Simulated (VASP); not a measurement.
# VASP 6.6.1 run: Ca$_{2}$Ge

INCAR

```
LCHARG = .FALSE.
GGA = PE
LREAL = .FALSE.
NELM = 64
ISIF = 2
EDIFF = 1E-7
ISMEAR = -1
NBANDS = 24
ENCUT = 520
PREC = Accurate
IBRION = -1
SIGMA = 0.02
LASPH = .TRUE.
NSW = 0
LWAVE = .FALSE.
```

KPOINTS

```
KPOINTS created by Atomic Simulation Environment
0
Gamma
3 3 3
0 0 0
```

POSCAR

```
Ca Ge
 1.0000000000000000
     0.0000000000000000    7.0280899999999997    6.7753699999999997
     7.0280899999999997    0.0000000000000000    6.7753699999999997
     7.0280899999999997    7.0280899999999997    0.0000000000000000
 Ca  Ge
   2   1
Cartesian
 10.5421350000000000 10.5421350000000000 10.1630549999999999
  3.5140449999999999  3.5140449999999999  3.3876849999999994
  0.0000000000000000  0.0000000000000000  0.0000000000000000
```

The recommended PBE PAW datasets give the neutral cell 34 valence electrons.

Command

```
mpirun -np 1 vasp_std
```

**Question.** Predict the outcome of this run.

**Answer.** It converged. Results: gap between bands v and c on the k mesh -0.03 eV (bands overlap: a metal); least direct gap on the k mesh 0.00 eV; pressure -0.4 GPa. Band v is the last that the valence electrons fill when counted band by band, and c is the next.

OSZICAR

```
N       E                     dE             d eps       ncg     rms          rms(c)
DAV:   1     0.147579975551E+03    0.14758E+03   -0.15339E+04   440   0.105E+03
DAV:   2     0.152772149551E+02   -0.13230E+03   -0.12985E+03   328   0.240E+02
DAV:   3     0.133270481573E+00   -0.15144E+02   -0.14739E+02   480   0.701E+01
DAV:   4    -0.135644512575E+01   -0.14897E+01   -0.13926E+01   504   0.181E+01
DAV:   5    -0.148003248468E+01   -0.12359E+00   -0.12339E+00   448   0.368E+00    0.700E+00
DAV:   6    -0.223662054351E+01   -0.75659E+00   -0.36394E+01   456   0.841E+00    0.629E+00
DAV:   7    -0.870556663647E+00    0.13661E+01   -0.21365E+01   416   0.746E+00    0.160E+00
DAV:   8    -0.798140544725E+00    0.72416E-01   -0.30487E-01   416   0.222E+00    0.101E+00
DAV:   9    -0.747281051809E+00    0.50859E-01   -0.15455E-01   464   0.171E+00    0.480E-01
DAV:  10    -0.747364907382E+00   -0.83856E-04   -0.12188E-02   464   0.379E-01    0.472E-01
...
DAV:  15    -0.749654995517E+00   -0.74444E-05   -0.79883E-04   376   0.177E-01    0.708E-02
DAV:  16    -0.749656304170E+00   -0.13087E-05   -0.78013E-05   456   0.340E-02    0.506E-02
DAV:  17    -0.749663585550E+00   -0.72814E-05   -0.38663E-05   376   0.407E-02    0.417E-03
DAV:  18    -0.749669986347E+00   -0.64008E-05   -0.83101E-06   464   0.193E-02    0.234E-02
DAV:  19    -0.749663219131E+00    0.67672E-05   -0.41454E-06   392   0.115E-02    0.117E-02
DAV:  20    -0.749661308738E+00    0.19104E-05   -0.18121E-06   432   0.489E-03    0.851E-03
DAV:  21    -0.749659517189E+00    0.17915E-05   -0.88369E-07   384   0.638E-03    0.140E-03
DAV:  22    -0.749659202701E+00    0.31449E-06   -0.31320E-07   416   0.193E-03    0.427E-04
DAV:  23    -0.749659218865E+00   -0.16164E-07   -0.13050E-08   288   0.640E-04
   1 F= -.74965922E+00 E0= -.72914226E+00  d E =-.410339E-01
```

These settings aren't sound, so the numbers aren't properties of the crystal.

The fault: cell typed in bohr.

On sound settings PBE gives a gap of 0.54 eV on its mesh and a pressure of -1.8 GPa for the intended cell.

Timing: the VASP run behind this (3 atoms in its input) took 4.9 min (wall time) on one MPI rank of Intel Xeon Platinum 8488C. The host was shared with other jobs.
